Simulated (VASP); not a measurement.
# ZnAg in VASP: notebook, part 2 of 2

VASP 6.6.1. The steps go on from the part before.

### 3 Single point, r2SCAN

File POSCAR:

```
ZnAg
1.0
    3.1423359700      0.0000000000      0.0000000000
    0.0000000000      3.1423359700      0.0000000000
    0.0000000000      0.0000000000      3.1423359700
Zn Ag
1 1
Direct
    0.5000000000      0.5000000000      0.5000000000
    0.0000000000      0.0000000000      0.0000000000
```

File INCAR.step1:

```
PREC = Accurate ; ENCUT = 520
ISMEAR = -1 ; SIGMA = 0.05
LREAL = False ; LASPH = True
NELM = 100 ; NBANDS = 18
GGA = PE ; ALGO = Normal
EDIFF = 1E-4 ; LWAVE = True
LCHARG = False
```

File INCAR.step2:

```
PREC = Accurate ; ENCUT = 520
EDIFF = 1E-6 ; ISMEAR = -1
SIGMA = 0.05 ; LREAL = False
LASPH = True ; NELM = 100
ALGO = Normal ; ISIF = 2
LWAVE = False ; LCHARG = False
METAGGA = R2SCAN ; LMIXTAU = True
NBANDS = 18 ; ISTART = 1
```

File KPOINTS:

```
regular mesh
0
Gamma
  17 17 17
```

Potentials or basis: VASP PAW PBE potentials, release 64 (Zn, Ag).

Run with:

```bash
$ cat potpaw_PBE.64/Zn/POTCAR potpaw_PBE.64/Ag/POTCAR > POTCAR
$ cp INCAR.step1 INCAR
$ mpirun -np 1 vasp_std > vasp.out
$ cp INCAR.step2 INCAR
$ mpirun -np 1 vasp_std > vasp.out
```

OUTCAR:

```text
PREC = Accurate
   ENCUT = 520
   EDIFF = 1E-6
   ISMEAR = -1
   LREAL = False
   LASPH = True
   NELM = 100
   ISIF = 2
   METAGGA = R2SCAN
   ISTART = 1

 ion  position               nearest neighbor table
   1  0.500  0.500  0.500-   2 2.72   2 2.72   2 2.72   2 2.72   2 2.72   2 2.72   2 2.72   2 2.72

   2  0.000  0.000  0.000-   1 2.72   1 2.72   1 2.72   1 2.72   1 2.72   1 2.72   1 2.72   1 2.72

  LATTYP: Found a simple cubic cell.
 ALAT       =     3.1423359700

  Lattice vectors:

 A1 = (   3.1423359700,   0.0000000000,   0.0000000000)
 A2 = (   0.0000000000,   3.1423359700,   0.0000000000)
 A3 = (   0.0000000000,   0.0000000000,   3.1423359700)

Analysis of symmetry for initial positions (statically):
=====================================================================
 Subroutine PRICEL returns:
 Original cell was already a primitive cell.

 Routine SETGRP: Setting up the symmetry group for a
 simple cubic supercell.

 Subroutine GETGRP returns: Found 48 space group operations
 (whereof 48 operations were pure point group operations)
 out of a pool of 48 trial point group operations.

The static configuration has the point symmetry O_h .

Analysis of symmetry for dynamics (positions and initial velocities):
=====================================================================
 Subroutine PRICEL returns:
 Original cell was already a primitive cell.

 Routine SETGRP: Setting up the symmetry group for a
 simple cubic supercell.

 Subroutine GETGRP returns: Found 48 space group operations
 (whereof 48 operations were pure point group operations)
 out of a pool of 48 trial point group operations.

The dynamic configuration has the point symmetry O_h .

 Subroutine INISYM returns: Found 48 space group operations
 (whereof 48 operations are pure point group operations),
 and found     1 'primitive' translations

[... 111 lines left out ...]
   IALGO  =     38    algorithm
   IMIX   =      4    mixing-type and parameters
     AMIX     =   0.40;   BMIX     =  1.00
     AMIX_MAG =   1.60;   BMIX_MAG =  1.00
  volume/ion in A,a.u.               =      15.51       104.69
  Fermi-wavevector in a.u.,A,eV,Ry     =   1.481602  2.799821 29.866745  2.195144
  Thomas-Fermi vector in A             =   2.595492
   LORBIT       =      0    0 simple, 1 ext, 2 COOP (PROOUT), +10 PAW based schemes
   METAGGA = R2SCAN    functional components
   LHFCALC =     F    Hartree Fock is set to
   AEXX    =    0.0000 exact exchange contribution
   IVDW    =     0    specifies the selected vdW correction
   LEPSILON=     F    determine dielectric tensor
   LRPA    =     F    only Hartree local field effects (RPA)
 non-spin polarized calculation
  energy-cutoff  :      520.00
  volume of cell :       31.03
 maximum number of plane-waves:       858
 NGX is ok and might be reduce to    24
   NGX = 11   NGY = 11   NGZ = 11

 number of electron      23.0000001 magnetization

 Free energy of the ion-electron system (eV)
  ---------------------------------------------------
  ext. energy  EPLUGINS =         0.00000000
  ---------------------------------------------------
  free energy    TOTEN  =       -30.32089282 eV

  energy without entropy =      -30.31605011  energy(sigma->0) =      -30.31847147

 E-fermi :   6.4203     XC(G=0): -13.1562

 val. band max:        6.3858778811   @ k =   0.4118   0.4118   0.1765
 cond. band min:       6.4327115934   @ k =   0.2941   0.0588   0.0000
 fundamental gap:      0.0468337124
 Fermi energy:         6.4203350597

 k-point     1 :       0.0000    0.0000    0.0000
  band No.  band energies     occupation
      1      -3.5084      2.00000
      2      -1.9372      2.00000
      3      -1.9372      2.00000
      4      -1.2948      2.00000
      5      -1.2948      2.00000
      6      -1.2948      2.00000
[... 481 lines left out ...]
      5      -1.2216      2.00000
      6      -0.1935      2.00000
[... 10 lines left out ...]
     17      19.0338      0.00000
     18      21.3511      0.00000

 [... further k-points ...]

------------------------ aborting loop because EDIFF is reached ----------------------------------------

  FORCE on cell =-STRESS in cart. coord.  units (eV):
  Direction    XX          YY          ZZ          XY          YZ          ZX
  --------------------------------------------------------------------------------------
  -------------------------------------------------------------------------------------
  Total        0.0118670      0.0118670      0.0118670     -0.0000000      0.0000000     -0.0000000
  in kB        0.6127625      0.6127625      0.6127625     -0.0000000      0.0000000     -0.0000000
  external PRESSURE =       0.6127625 kB  Pullay stress =       0.0000000 kB

 VOLUME and BASIS-vectors are now :
 -----------------------------------------------------------------------------
  energy-cutoff  :      520.00
  volume of cell :       31.03
      direct lattice vectors                 reciprocal lattice vectors
     3.142335970  0.000000000  0.000000000     0.318234590  0.000000000  0.000000000
     0.000000000  3.142335970  0.000000000     0.000000000  0.318234590  0.000000000
     0.000000000  0.000000000  3.142335970     0.000000000  0.000000000  0.318234590

 POSITION                                       TOTAL-FORCE (eV/Angst)
 -----------------------------------------------------------------------------------
      1.57117      1.57117      1.57117         0.000000      0.000000      0.000000
      0.00000      0.00000      0.00000         0.000000      0.000000      0.000000
 -----------------------------------------------------------------------------------
    total drift:                                0.000000      0.000000     -0.000000

  FREE ENERGIE OF THE ION-ELECTRON SYSTEM (eV)
  ---------------------------------------------------
  free  energy   TOTEN  =       -30.3208928183 eV

  energy  without entropy=      -30.3160501141  energy(sigma->0) =      -30.31847147
```

OUTCAR.step1:

```text
PREC = Accurate
   ENCUT = 520
   ISMEAR = -1
   LREAL = False
   LASPH = True
[... 726 lines left out ...]
      1.57117      1.57117      1.57117         0.000000      0.000000      0.000000
      0.00000      0.00000      0.00000         0.000000      0.000000      0.000000
 -----------------------------------------------------------------------------------
    total drift:                                0.000000      0.000000     -0.000000

  FREE ENERGIE OF THE ION-ELECTRON SYSTEM (eV)
  ---------------------------------------------------
  free  energy   TOTEN  =        -3.9012155973 eV

  energy  without entropy=       -3.8961091005  energy(sigma->0) =       -3.89866235
```

OSZICAR.step1:

```text
N       E                     dE             d eps       ncg     rms          rms(c)
DAV:   1     0.128116384029E+03    0.12812E+03   -0.11453E+04  6116   0.166E+03
DAV:   2     0.383120898807E+00   -0.12773E+03   -0.12203E+03  6006   0.308E+02
DAV:   3    -0.432208438601E+01   -0.47052E+01   -0.46778E+01  6554   0.667E+01
DAV:   4    -0.435789970511E+01   -0.35815E-01   -0.35805E-01  6508   0.517E+00
DAV:   5    -0.435826331961E+01   -0.36361E-03   -0.36361E-03  6300   0.544E-01    0.657E+00
DAV:   6    -0.392612700628E+01    0.43214E+00   -0.15250E+00  6304   0.154E+01    0.437E+00
DAV:   7    -0.390947015629E+01    0.16657E-01   -0.24092E-02  7326   0.364E+00    0.244E+00
DAV:   8    -0.390122168115E+01    0.82485E-02   -0.68148E-03  6154   0.882E-01    0.134E-01
DAV:   9    -0.390121559727E+01    0.60839E-05   -0.10067E-04  4196   0.265E-01
   1 F= -.39012156E+01 E0= -.38986623E+01  d E =-.510650E-02
```

Run time: 2.9 min. Hardware: 1 thread of Intel Xeon Platinum 8375C at 2.90GHz (Ice Lake), shared host; peak memory 0.22 GiB.

What came out:

| Quantity | Value |
| --- | --- |
| Free energy | -30.3209 eV |
| Pressure | 0.1 GPa |
| Band gap on the k mesh | zero (an odd number of electrons rules out a gap without spin polarisation) |

Caveat: the PAW data sets were made with another functional, which shifts forces and pressure a little.
